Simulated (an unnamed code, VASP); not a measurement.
**AlP in two plane-wave programs**

Aim: how closely do two programs agree when they are given the same cell, functional and k mesh?

Program: the unnamed code. Level of theory: plane waves, with VASP 6.6.1 beside it; G0W0 gap at PBE. Results are calculated unless marked as measured.

The database entry behind the starting cell differs from later determinations by our own check (0.1 to 0.3 % short, probably kX units), so it need not match the best structure at ambient conditions.

### 1. Set-up

It takes space group F-43m (No. 216, cubic). Conventional cell: a = 5.558 Å, b = 5.558 Å, c = 5.558 Å, α = 90.00°, β = 90.00°, γ = 90.00°. Nearest to P lie 4 Al at 2.41 Å. Nearest to Al lie 4 P at 2.41 Å. Farther neighbours are not listed.

As a file:

```cif
data_structure
_symmetry_space_group_name_H-M 'F-43m'
_symmetry_Int_Tables_number 216
_cell_length_a 5.5579
_cell_length_b 5.5579
_cell_length_c 5.5579
_cell_angle_alpha 90.000
_cell_angle_beta 90.000
_cell_angle_gamma 90.000
_cell_volume 171.69
loop_
_atom_site_label
_atom_site_type_symbol
_atom_site_symmetry_multiplicity
_atom_site_Wyckoff_symbol
_atom_site_fract_x
_atom_site_fract_y
_atom_site_fract_z
_atom_site_occupancy
P1 P 4 c 0.25000 0.25000 0.25000 1
Al1 Al 4 a 0.00000 0.00000 0.00000 1
```

### 2. VASP: G0W0 gap, PBE

Quasiparticle shifts depend on high empty states and on the cores, so they are the hardest test of two PAW sets.

Lines of VASP's logs that name or quote its potential files are left out.

File INCAR:

```
SYSTEM = AlP
PREC = Accurate
ENCUT = 300
ISMEAR = 0
SIGMA = 0.01
LREAL = .FALSE.
GGA = PE
NBANDS = 176
ALGO = EVGW0
NELMGW = 1
ENCUTGW = 150
NOMEGA = 48
PRECFOCK = Fast
NBANDSGW = 16
LWAVE = .FALSE.
LCHARG = .FALSE.
```

File POSCAR:

```
AlP
1.0
    0.0000000000      2.7789547475      2.7789547475
    2.7789547475      0.0000000000      2.7789547475
    2.7789547475      2.7789547475      0.0000000000
P Al
1 1
Direct
    0.7500000000      0.7500000000      0.7500000000
    0.0000000000      0.0000000000      0.0000000000
```

File KPOINTS:

```
Automatic mesh
0
Gamma
6 6 6
0 0 0
```

The projector-augmented-wave data sets are P_GW and Al_GW (PBE family, release 64).

Command:

```
$ mpirun -np 8 vasp_std
```

Numbers of over 12 decimals in the logs are rounded to 6 here.

Output:

```text
[banner, memory and clock lines left out]
running    8 mpi-ranks, on    1 nodes
 distrk:  each k-point on    8 cores,    1 groups
 distr:  one band on    1 cores,    8 groups

 POSCAR found type information on POSCAR P Al
 POSCAR found :  2 types and       2 ions
|                                                                             |
|           W    W    AA    RRRRR   N    N  II  N    N   GGGG   !!!           |
|           W    W   A  A   R    R  NN   N  II  NN   N  G    G  !!!           |
|           W    W  A    A  R    R  N N  N  II  N N  N  G       !!!           |
|           W WW W  AAAAAA  RRRRR   N  N N  II  N  N N  G  GGG   !            |
|           WW  WW  A    A  R   R   N   NN  II  N   NN  G    G                |
|           W    W  A    A  R    R  N    N  II  N    N   GGGG   !!!           |
|                                                                             |
|     For optimal performance we recommend to set                             |
|       NCORE = 2 up to number-of-cores-per-socket                            |
|     NCORE specifies how many cores store one orbital (NPAR=cpu/NCORE).      |
|     This setting can greatly improve the performance of VASP for DFT.       |
|     The default, NCORE=1 might be grossly inefficient on modern             |
|     multi-core architectures or massively parallel machines. Do your        |
|     Unfortunately you need to use the default for GW and RPA                |
|     calculations (for HF NCORE is supported but not extensively tested      |
|     yet).                                                                   |
|                                                                             |

|                                                                             |
|           W    W    AA    RRRRR   N    N  II  N    N   GGGG   !!!           |
|           W    W   A  A   R    R  NN   N  II  NN   N  G    G  !!!           |
|           W    W  A    A  R    R  N N  N  II  N N  N  G       !!!           |
|           W WW W  AAAAAA  RRRRR   N  N N  II  N  N N  G  GGG   !            |
|           WW  WW  A    A  R   R   N   NN  II  N   NN  G    G                |
|           W    W  A    A  R    R  N    N  II  N    N   GGGG   !!!           |
|                                                                             |
|     The default for ENCUTGWSOFT is different in this version of VASP.       |
|     please manually set ENCUTGWSOFT =150 in the INCAR file.                 |
|                                                                             |

 LDA part: xc-table for (Slater+PW92), standard interpolation
 found WAVECAR, reading the header
 POSCAR, INCAR and KPOINTS ok, starting setup
 FFT: planning ... GRIDC
 FFT: planning ... GRID_SOFT
 FFT: planning ... GRID
 reading WAVECAR
 the WAVECAR file was read successfully
 initial charge from wavefunction

 The Fermi energy was updated, please check that it is located mid-gap
 values below the HOMO (VB) or above the LUMO (CB) will cause erroneous energies
 E-fermi :   4.2695

 calculate exact exchange contribution
 the WAVEDER file was read successfully
energies w=
    0.000    0.000    0.588    0.000    1.174    0.000    1.755    0.000
    2.330    0.000    2.896    0.000    3.453    0.000    4.000    0.000
    4.537    0.000    5.064    0.000    5.582    0.000    6.091    0.000
    6.593    0.000    7.089    0.000    7.580    0.000    8.069    0.000
    8.557    0.000    9.046    0.000    9.538    0.000   10.035    0.000
   10.541    0.000   11.057    0.000   11.587    0.000   12.134    0.000
   12.702    0.000   13.295    0.000   13.918    0.000   14.578    0.000
   15.280    0.000   16.035    0.000   16.851    0.000   17.740    0.000
   18.719    0.000   19.807    0.000   21.027    0.000   22.412    0.000
   24.004    0.000   25.859    0.000   28.056    0.000   30.703    0.000
   33.963    0.000   38.081    0.000   43.449    0.000   50.735    0.000
   61.176    0.000   77.352    0.000  105.674    0.000  167.733    0.000
 responsefunction array rank=     192
 LDA part: xc-table for (Slater+PW92), standard interpolation

 allocating   6 responsefunctions rank=   192
 shmem allocating  48 responsefunctions rank=   192
 response function shared by NCSHMEM nodes    1
 Doing            6  frequencies on each core in blocks of           48
NQ=   1    0.0000    0.0000    0.0000,
|.........|.........|.........|.........|.........|.........|.........|.........
 performed        387000 updates of chi_q(r,r)
 total number of BLAS operations         88.50 Gflops
NQ=   2    0.1667    0.0000    0.0000,
|.........|.........|.........|.........|.........|.........|.........|.........
 performed       1157000 updates of chi_q(r,r)
 total number of BLAS operations        270.81 Gflops
NQ=   3    0.3333    0.0000    0.0000,
|.........|.........|.........|.........|.........|.........|.........|.........
 performed       1927000 updates of chi_q(r,r)
 total number of BLAS operations        477.18 Gflops
NQ=   4    0.5000    0.0000    0.0000,
|.........|.........|.........|.........|.........|.........|.........|.........
 performed       2562000 updates of chi_q(r,r)
 total number of BLAS operations        641.81 Gflops
NQ=   5    0.1667    0.1667    0.0000,
|.........|.........|.........|.........|.........|.........|.........|.........
 performed       3332000 updates of chi_q(r,r)
 total number of BLAS operations        826.25 Gflops
NQ=   6    0.3333    0.1667    0.0000,
|.........|.........|.........|.........|.........|.........|.........|.........
 performed       4586000 updates of chi_q(r,r)
 total number of BLAS operations       1144.27 Gflops
NQ=   7    0.5000    0.1667    0.0000,
|.........|.........|.........|.........|.........|.........|.........|.........
 performed       5840000 updates of chi_q(r,r)
 total number of BLAS operations       1462.29 Gflops
NQ=   8   -0.3333    0.1667    0.0000,
|.........|.........|.........|.........|.........|.........|.........|.........
 performed       7094000 updates of chi_q(r,r)
 total number of BLAS operations       1783.89 Gflops
NQ=   9   -0.1667    0.1667    0.0000,
|.........|.........|.........|.........|.........|.........|.........|.........
 performed       8168000 updates of chi_q(r,r)
 total number of BLAS operations       2038.18 Gflops
NQ=  10    0.3333    0.3333    0.0000,
|.........|.........|.........|.........|.........|.........|.........|.........
 performed       8938000 updates of chi_q(r,r)
 total number of BLAS operations       2224.75 Gflops
NQ=  11    0.5000    0.3333    0.0000,
|.........|.........|.........|.........|.........|.........|.........|.........
 performed      10192000 updates of chi_q(r,r)
 total number of BLAS operations       2564.57 Gflops
NQ=  12   -0.3333    0.3333    0.0000,
|.........|.........|.........|.........|.........|.........|.........|.........
 performed      11266000 updates of chi_q(r,r)
 total number of BLAS operations       2861.94 Gflops
NQ=  13    0.5000    0.5000    0.0000,
|.........|.........|.........|.........|.........|.........|.........|.........
 performed      11822000 updates of chi_q(r,r)
 total number of BLAS operations       3022.60 Gflops
NQ=  14    0.5000    0.3333    0.1667,
|.........|.........|.........|.........|.........|.........|.........|.........
 performed      13245000 updates of chi_q(r,r)
 total number of BLAS operations       3383.44 Gflops
NQ=  15   -0.3333    0.3333    0.1667,
|.........|.........|.........|.........|.........|.........|.........|.........
 performed      14578000 updates of chi_q(r,r)
 total number of BLAS operations       3729.09 Gflops
NQ=  16   -0.3333    0.5000    0.1667,
|.........|.........|.........|.........|.........|.........|.........|.........
 performed      15658000 updates of chi_q(r,r)
 total number of BLAS operations       4034.48 Gflops
 resolving degeneracies of screened two electron integrals

 calculate QP shifts <psi_nk| G(iteration)W_0 |psi_nk>: iteration 1
 entering main loop
```

OUTCAR, selected parts (step 2):

```text
ion  position               nearest neighbor table
   1  0.750  0.750  0.750-   2 2.41   2 2.41   2 2.41   2 2.41
   2  0.000  0.000  0.000-   1 2.41   1 2.41   1 2.41   1 2.41

  LATTYP: Found a face centered cubic cell.
 ALAT       =     5.5579094950

 Subroutine GETGRP returns: Found 24 space group operations
 (whereof 24 operations were pure point group operations)

The static configuration has the point symmetry T_d .

 Found     16 irreducible k-points:

   k-points           NKPTS =     16   k-points in BZ     NKDIM =    216   number of bands    NBANDS=    176

   dimension x,y,z NGX =    24 NGY =   24 NGZ =   24
   dimension x,y,z NGXF=    48 NGYF=   48 NGZF=   48

   ENCUT  =  300.0 eV  22.05 Ry    4.70 a.u.   5.55  5.55  5.55*2*pi/ulx,y,z

   NELECT =       8.0000    total number of electrons

  energy-cutoff  :      300.00
  volume of cell :       42.92
      direct lattice vectors                 reciprocal lattice vectors
     0.000000000  2.778954747  2.778954747    -0.179923765  0.179923765  0.179923765
     2.778954747  0.000000000  2.778954747     0.179923765 -0.179923765  0.179923765
     2.778954747  2.778954747  0.000000000     0.179923765  0.179923765 -0.179923765

 k-points in reciprocal lattice and weights: Automatic mesh
   0.00000000  0.00000000  0.00000000       0.005
   0.16666667  0.00000000  0.00000000       0.037
   0.33333333  0.00000000  0.00000000       0.037
   0.50000000  0.00000000  0.00000000       0.019
   0.16666667  0.16666667  0.00000000       0.028
   0.33333333  0.16666667  0.00000000       0.111
   0.50000000  0.16666667  0.00000000       0.111
  -0.33333333  0.16666667  0.00000000       0.111
  -0.16666667  0.16666667  0.00000000       0.056
[...]
-0.33333333  0.33333333  0.16666667       0.111
  -0.33333333  0.50000000  0.16666667       0.056

 E-fermi :   4.2695

 QP shifts <psi_nk| G(iteration)W_0 |psi_nk>: iteration 1
 for sc-GW calculations column KS-energies equals QP-energies in previous step
 and V_xc(KS)=  KS-energies - (<T + V_ion + V_H > + <T+V_H+V_ion>^1  + <V_x>^1)
 k-point   1 :       0.0000    0.0000    0.0000
  band No.  KS-energies  QP-energies   sigma(KS)   V_xc(KS)     V^pw_x(r,r')   Z            occupation Imag(sigma)
      1      -7.7804      -8.3549     -11.8890     -11.0170     -18.2633       0.6588       2.0000       1.1839
      2       3.4296       2.7422     -12.7503     -11.8378     -13.8110       0.7533       2.0000       0.0430
      3       3.4296       2.7422     -12.7503     -11.8378     -13.8110       0.7533       2.0000       0.0430
      4       3.4296       2.7422     -12.7503     -11.8378     -13.8110       0.7533       2.0000       0.0430
      5       6.2789       6.5308      -9.7460     -10.0746      -5.7593       0.7666       0.0000      -0.0793
      6       7.9120       8.2086      -9.1035      -9.4953      -4.7994       0.7570       0.0000      -0.0929
      7       7.9120       8.2086      -9.1035      -9.4953      -4.7994       0.7570       0.0000      -0.0929
      8       7.9120       8.2086      -9.1035      -9.4953      -4.7994       0.7570       0.0000      -0.0929
    ...

 k-point   2 :       0.1667    0.0000    0.0000
  band No.  KS-energies  QP-energies   sigma(KS)   V_xc(KS)     V^pw_x(r,r')   Z            occupation Imag(sigma)
      1      -7.4959      -8.0630     -11.9612     -11.1026     -18.2300       0.6605       2.0000       1.1370
      2       1.5942       0.8818     -11.9852     -11.0191     -13.6055       0.7374       2.0000       0.0598
      3       3.1989       2.5037     -12.6258     -11.7009     -13.7525       0.7517       2.0000       0.0435
      4       3.1989       2.5037     -12.6258     -11.7009     -13.7525       0.7517       2.0000       0.0435
      5       6.7871       7.0506      -9.4336      -9.7781      -5.3838       0.7648       0.0000      -0.0816
      6       8.3279       8.6257      -9.2020      -9.5981      -4.7571       0.7519       0.0000      -0.0995
      7       8.3279       8.6257      -9.2020      -9.5981      -4.7571       0.7519       0.0000      -0.0995
      8       8.8137       9.0590      -9.8410     -10.1694      -5.3123       0.7469       0.0000      -0.1068
    ...

 k-point   3 :       0.3333    0.0000    0.0000
  band No.  KS-energies  QP-energies   sigma(KS)   V_xc(KS)     V^pw_x(r,r')   Z            occupation Imag(sigma)
      1      -6.7623      -7.3168     -12.2258     -11.3965     -18.2148       0.6687       2.0000       1.0113
      2      -0.7555      -1.4965     -11.3937     -10.3363     -14.1668       0.7008       2.0000       0.1446
      3       2.8421       2.1275     -12.5161     -11.5620     -13.7840       0.7489       2.0000       0.0462
      4       2.8421       2.1275     -12.5161     -11.5620     -13.7840       0.7489       2.0000       0.0462
      5       6.2753       6.5182      -9.2121      -9.5277      -5.3192       0.7694       0.0000      -0.0784
      6       8.4253       8.7016      -8.9464      -9.3124      -4.4840       0.7547       0.0000      -0.1016
      7       8.4253       8.7016      -8.9464      -9.3124      -4.4840       0.7547       0.0000      -0.1016
      8      11.0708      11.1980      -9.4900      -9.6647      -4.1698       0.7286       0.0000      -0.2098
    ...

 k-point   4 :       0.5000    0.0000    0.0000
  band No.  KS-energies  QP-energies   sigma(KS)   V_xc(KS)     V^pw_x(r,r')   Z            occupation Imag(sigma)
      1      -6.2294      -6.7727     -12.5354     -11.7300     -18.3234       0.6745       2.0000       0.9245
      2      -1.8697      -2.6114     -10.9667      -9.8900     -14.2908       0.6889       2.0000       0.2336
      3       2.6973       1.9735     -12.4938     -11.5256     -13.8248       0.7475       2.0000       0.0476
      4       2.6973       1.9735     -12.4938     -11.5256     -13.8248       0.7475       2.0000       0.0476
      5       6.0435       6.2789      -9.2073      -9.5124      -5.3811       0.7717       0.0000      -0.0767
      6       8.2281       8.4903      -8.7920      -9.1379      -4.3988       0.7579       0.0000      -0.0985
      7       8.2281       8.4903      -8.7920      -9.1379      -4.3988       0.7579       0.0000      -0.0985
      8      11.5537      11.4982      -8.2326      -8.1570      -2.8633       0.7352       0.0000      -0.2499
    ...

[... 4 further parts left out ...]
```

(Part 1 of 2 ends here.)

[Lines on the potential files, build, host, timing and source positions are cut from VASP's logs without a mark.]

[Logs are printed without paths, hosts, clocks, repeated set-up lines and the standing remarks that a program may print on its own settings, such as how far it seeks lower states.]

[Hosts, paths, dates, database ids (printed as entryN), source tags and the programs' standing remarks are cut or masked in the printed files.]
